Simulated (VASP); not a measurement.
# PIr2 (Fm-3m) in VASP: single point with PBEsol

Aim: the single point of PIr2 with PBEsol.

Everything below comes from runs of VASP 6.6.1. Logs are shortened: lines on timing, memory, paths and dates and some standing lists are left out, and cuts for length are marked.

## (1) The cell of the first run

It takes space group Fm-3m (No. 225, cubic). Conventional cell: a = 5.533 Å, b = 5.533 Å, c = 5.533 Å, α = 90.00°, β = 90.00°, γ = 90.00°. P (site symmetry m-3m) has 8 Ir at 2.40 Å within 3.2 Å. Ir (site symmetry -43m) has 4 P at 2.40 Å and 6 Ir at 2.77 Å within 3.2 Å.

## (2) Single point, PBEsol

INCAR reads:

```
SYSTEM = PIr2
  PREC = Accurate
  ENCUT = 500
  EDIFF = 1E-6
  ISMEAR = 0
  SIGMA = 0.1
  LREAL = .FALSE.
  LASPH = .TRUE.
  NELM = 120
  ALGO = Normal
  ISIF = 2
  LWAVE = .FALSE.
  LCHARG = .FALSE.
  GGA = PS
  NBANDS = 26
  GGA_COMPAT = .FALSE.
```

KPOINTS reads:

```
regular mesh
0
G
  14 14 14
  0 0 0
```

POSCAR reads:

```
PIr2
1.0
    0.0000000000      2.7663420372      2.7663420372
    2.7663420372      0.0000000000      2.7663420372
    2.7663420372      2.7663420372      0.0000000000
P Ir
1 2
Direct
    0.0000000000      0.0000000000      0.0000000000
    0.2500000000      0.2500000000      0.2500000000
    0.7500000000      0.7500000000      0.7500000000
```

Potentials or basis: VASP PAW PBE potentials, release 64 (P, Ir_sv_GW).

Command:

```sh
cat potpaw_PBE.64/P/POTCAR potpaw_PBE.64/Ir_sv_GW/POTCAR > POTCAR
mpirun -np 1 vasp_std > vasp.out
```

OUTCAR:

```text
SYSTEM = PIr2
   PREC = Accurate
   ENCUT = 500
   EDIFF = 1E-6
   ISMEAR = 0
   LREAL = .FALSE.
   LASPH = .TRUE.
   NELM = 120
   ISIF = 2
   GGA = PS

 ion  position               nearest neighbor table
   1  0.000  0.000  0.000-   3 2.40   2 2.40   3 2.40   2 2.40   3 2.40   3 2.40   2 2.40   2 2.40

   2  0.250  0.250  0.250-   1 2.40   1 2.40   1 2.40   1 2.40   3 2.77   3 2.77   3 2.77   3 2.77
                             3 2.77   3 2.77
   3  0.750  0.750  0.750-   1 2.40   1 2.40   1 2.40   1 2.40   2 2.77   2 2.77   2 2.77   2 2.77
                             2 2.77   2 2.77

  LATTYP: Found a face centered cubic cell.
 ALAT       =     5.5326840744

  Lattice vectors:

 A1 = (   0.0000000000,   2.7663420372,   2.7663420372)
 A2 = (   2.7663420372,   0.0000000000,   2.7663420372)
 A3 = (   2.7663420372,   2.7663420372,   0.0000000000)

Analysis of symmetry for initial positions (statically):
=====================================================================
 Subroutine PRICEL returns:
 Original cell was already a primitive cell.

 Routine SETGRP: Setting up the symmetry group for a
 face centered cubic supercell.

 Subroutine GETGRP returns: Found 48 space group operations
 (whereof 48 operations were pure point group operations)
 out of a pool of 48 trial point group operations.

The static configuration has the point symmetry O_h .

Analysis of symmetry for dynamics (positions and initial velocities):
=====================================================================
 Subroutine PRICEL returns:
 Original cell was already a primitive cell.

 Routine SETGRP: Setting up the symmetry group for a
 face centered cubic supercell.

 Subroutine GETGRP returns: Found 48 space group operations
 (whereof 48 operations were pure point group operations)
 out of a pool of 48 trial point group operations.

The dynamic configuration has the point symmetry O_h .

 Subroutine INISYM returns: Found 48 space group operations
 (whereof 48 operations are pure point group operations),
 and found     1 'primitive' translations

----------------------------------------------------------------------------------------

                                     Primitive cell

  volume of cell :      42.3397

  direct lattice vectors                    reciprocal lattice vectors
     0.000000000  2.766342037  2.766342037    -0.180744099  0.180744099  0.180744099
     2.766342037  0.000000000  2.766342037     0.180744099 -0.180744099  0.180744099
     2.766342037  2.766342037  0.000000000     0.180744099  0.180744099 -0.180744099

[... 85 lines left out ...]
   EDIFF  = 0.1E-05   stopping-criterion for ELM
   LREAL  =      F    real-space projection
   EDIFFG = 0.1E-04   stopping-criterion for IOM
   NSW    =      0    number of steps for IOM
   IBRION =     -1    ionic relax: 0-MD 1-quasi-New 2-CG
   NFREE  =      0    steps in history (QN), initial steepest desc. (CG)
   ISIF   =      2    stress and relaxation
   ISYM   =      2    0-nonsym 1-usesym 2-fastsym
   POTIM  = 0.5000    time-step for ionic-motion
   TEBEG  =    0.0;   TEEND  =   0.0 temperature during run
   PSTRESS=    0.0 pullay stress
   NELECT =      39.0000    total number of electrons
   NUPDOWN=      -1.0000    fix difference up-down
   EMIN   =  10.00;   EMAX   =-10.00  energy-range for DOS
   EFERMI =   0.00;   METHOD = LEGACY
   ISMEAR =     0;   SIGMA  =   0.10  broadening in eV -4-tet -1-fermi 0-gaus
   EFERMI_NEDOS =   21; number of points for ismear=-14 and -15
   IALGO  =     38    algorithm
   IMIX   =      4    mixing-type and parameters
     AMIX     =   0.40;   BMIX     =  1.00
     AMIX_MAG =   1.60;   BMIX_MAG =  1.00
  volume/ion in A,a.u.               =      14.11        95.24
  Fermi-wavevector in a.u.,A,eV,Ry     =   1.592871  3.010089 34.521201  2.537237
  Thomas-Fermi vector in A             =   2.691189
   LORBIT       =      0    0 simple, 1 ext, 2 COOP (PROOUT), +10 PAW based schemes
   GGA     = PS    functional components
   LHFCALC =     F    Hartree Fock is set to
   AEXX    =    0.0000 exact exchange contribution
   IVDW    =     0    specifies the selected vdW correction
   LEPSILON=     F    determine dielectric tensor
   LRPA    =     F    only Hartree local field effects (RPA)
 non-spin polarized calculation
 Gauss-broadening in eV      SIGMA  =   0.10
  energy-cutoff  :      500.00
  volume of cell :       42.34
 maximum number of plane-waves:      1090
 NGX is ok and might be reduce to    30
   NGX = 15   NGY = 15   NGZ = 15

 number of electron      38.9999999 magnetization

 Free energy of the ion-electron system (eV)
  ---------------------------------------------------
  ext. energy  EPLUGINS =         0.00000000
  ---------------------------------------------------
  free energy    TOTEN  =       -27.86403450 eV

  energy without entropy =      -27.86078954  energy(sigma->0) =      -27.86241202

 E-fermi :  11.5154     XC(G=0): -13.4984

 val. band max:       11.4829281325   @ k =   0.3571   0.1429   0.0000
 cond. band min:      11.5256138402   @ k =  -0.1429   0.0714   0.0000
 fundamental gap:      0.0426857077
 Fermi energy:        11.5153768375

 k-point     1 :       0.0000    0.0000    0.0000
  band No.  band energies     occupation
      1     -80.7791      2.00000
      2     -80.7282      2.00000
      3     -37.7772      2.00000
      4     -37.7772      2.00000
      5     -37.7772      2.00000
      6     -37.4914      2.00000
[... 685 lines left out ...]
     25      18.9373      0.00000
     26      18.9458      0.00000

 [... further k-points ...]

------------------------ aborting loop because EDIFF is reached ----------------------------------------

  FORCE on cell =-STRESS in cart. coord.  units (eV):
  Direction    XX          YY          ZZ          XY          YZ          ZX
  --------------------------------------------------------------------------------------
  -------------------------------------------------------------------------------------
  Total       -0.5501008     -0.5501008     -0.5501008     -0.0000000     -0.0000000      0.0000000
  in kB      -20.8163818    -20.8163818    -20.8163818     -0.0000000     -0.0000000      0.0000000
  external PRESSURE =     -20.8163818 kB  Pullay stress =       0.0000000 kB

 VOLUME and BASIS-vectors are now :
 -----------------------------------------------------------------------------
  energy-cutoff  :      500.00
  volume of cell :       42.34
      direct lattice vectors                 reciprocal lattice vectors
     0.000000000  2.766342037  2.766342037    -0.180744099  0.180744099  0.180744099
     2.766342037  0.000000000  2.766342037     0.180744099 -0.180744099  0.180744099
     2.766342037  2.766342037  0.000000000     0.180744099  0.180744099 -0.180744099

 POSITION                                       TOTAL-FORCE (eV/Angst)
 -----------------------------------------------------------------------------------
      0.00000      0.00000      0.00000        -0.000000     -0.000000      0.000000
      1.38317      1.38317      1.38317        -0.000000     -0.000000     -0.000000
      4.14951      4.14951      4.14951         0.000000      0.000000      0.000000
 -----------------------------------------------------------------------------------
    total drift:                               -0.000000      0.000000      0.000000

  FREE ENERGIE OF THE ION-ELECTRON SYSTEM (eV)
  ---------------------------------------------------
  free  energy   TOTEN  =       -27.8640345015 eV

  energy  without entropy=      -27.8607895397  energy(sigma->0) =      -27.86241202
```

OSZICAR:

```text
N       E                     dE             d eps       ncg     rms          rms(c)
DAV:   1     0.361459417186E+03    0.36146E+03   -0.26617E+04  6032   0.148E+03
DAV:   2    -0.167264862999E+02   -0.37819E+03   -0.37100E+03  6606   0.473E+02
DAV:   3    -0.310448538652E+02   -0.14318E+02   -0.14115E+02  6630   0.854E+01
DAV:   4    -0.311703875798E+02   -0.12553E+00   -0.12503E+00  6452   0.777E+00
DAV:   5    -0.311713487139E+02   -0.96113E-03   -0.96049E-03  6502   0.597E-01    0.988E+01
DAV:   6    -0.279505549974E+02    0.32208E+01   -0.12934E+01  5686   0.220E+01    0.507E+01
DAV:   7    -0.278824013657E+02    0.68154E-01   -0.58871E-01  5714   0.611E+00    0.210E+01
DAV:   8    -0.278669796762E+02    0.15422E-01   -0.65744E-02  6660   0.185E+00    0.104E+00
DAV:   9    -0.278642877110E+02    0.26920E-02   -0.66543E-03  5642   0.416E-01    0.683E-01
DAV:  10    -0.278640665757E+02    0.22114E-03   -0.13079E-03  6502   0.225E-01    0.211E-01
DAV:  11    -0.278640400353E+02    0.26540E-04   -0.96189E-05  6026   0.893E-02    0.112E-01
DAV:  12    -0.278640346299E+02    0.54054E-05   -0.80474E-06  5130   0.170E-02    0.251E-02
DAV:  13    -0.278640345015E+02    0.12838E-06   -0.20570E-06  4664   0.818E-03
   1 F= -.27864035E+02 E0= -.27862412E+02  d E =-.324496E-02
```

Run time: 2.6 min. Hardware: 1 thread of AMD EPYC 7R43 (Zen 3), shared host; peak memory 0.2 GiB.

Results:

```yaml
Free_energy: -27.8640 eV
Pressure: -2.1 GPa
Band_gap_on_the_k_mesh: zero (an odd number of electrons rules out a gap without spin polarisation)
```

Levels at points of the mesh, in eV from the Fermi level:
```tsv
k point	band 18	band 19	band 20	band 21	band 22	band 23
(0.00, 0.00, 0.00)	0.39	1.63	1.63	4.44	4.44	4.44
(0.50, 0.00, 0.00)	-2.63	-2.63	-2.52	3.78	4.44	4.44
(0.50, 0.50, 0.00)	-0.88	-0.88	-0.06	1.48	1.73	5.45
```

Caveat: the PAW data sets were made with another functional, which shifts forces and pressure a little; spin-orbit coupling is left out, which moves the levels of the heavy elements.

The gap in the log of VASP goes by the Fermi energy; the results here count the filled bands.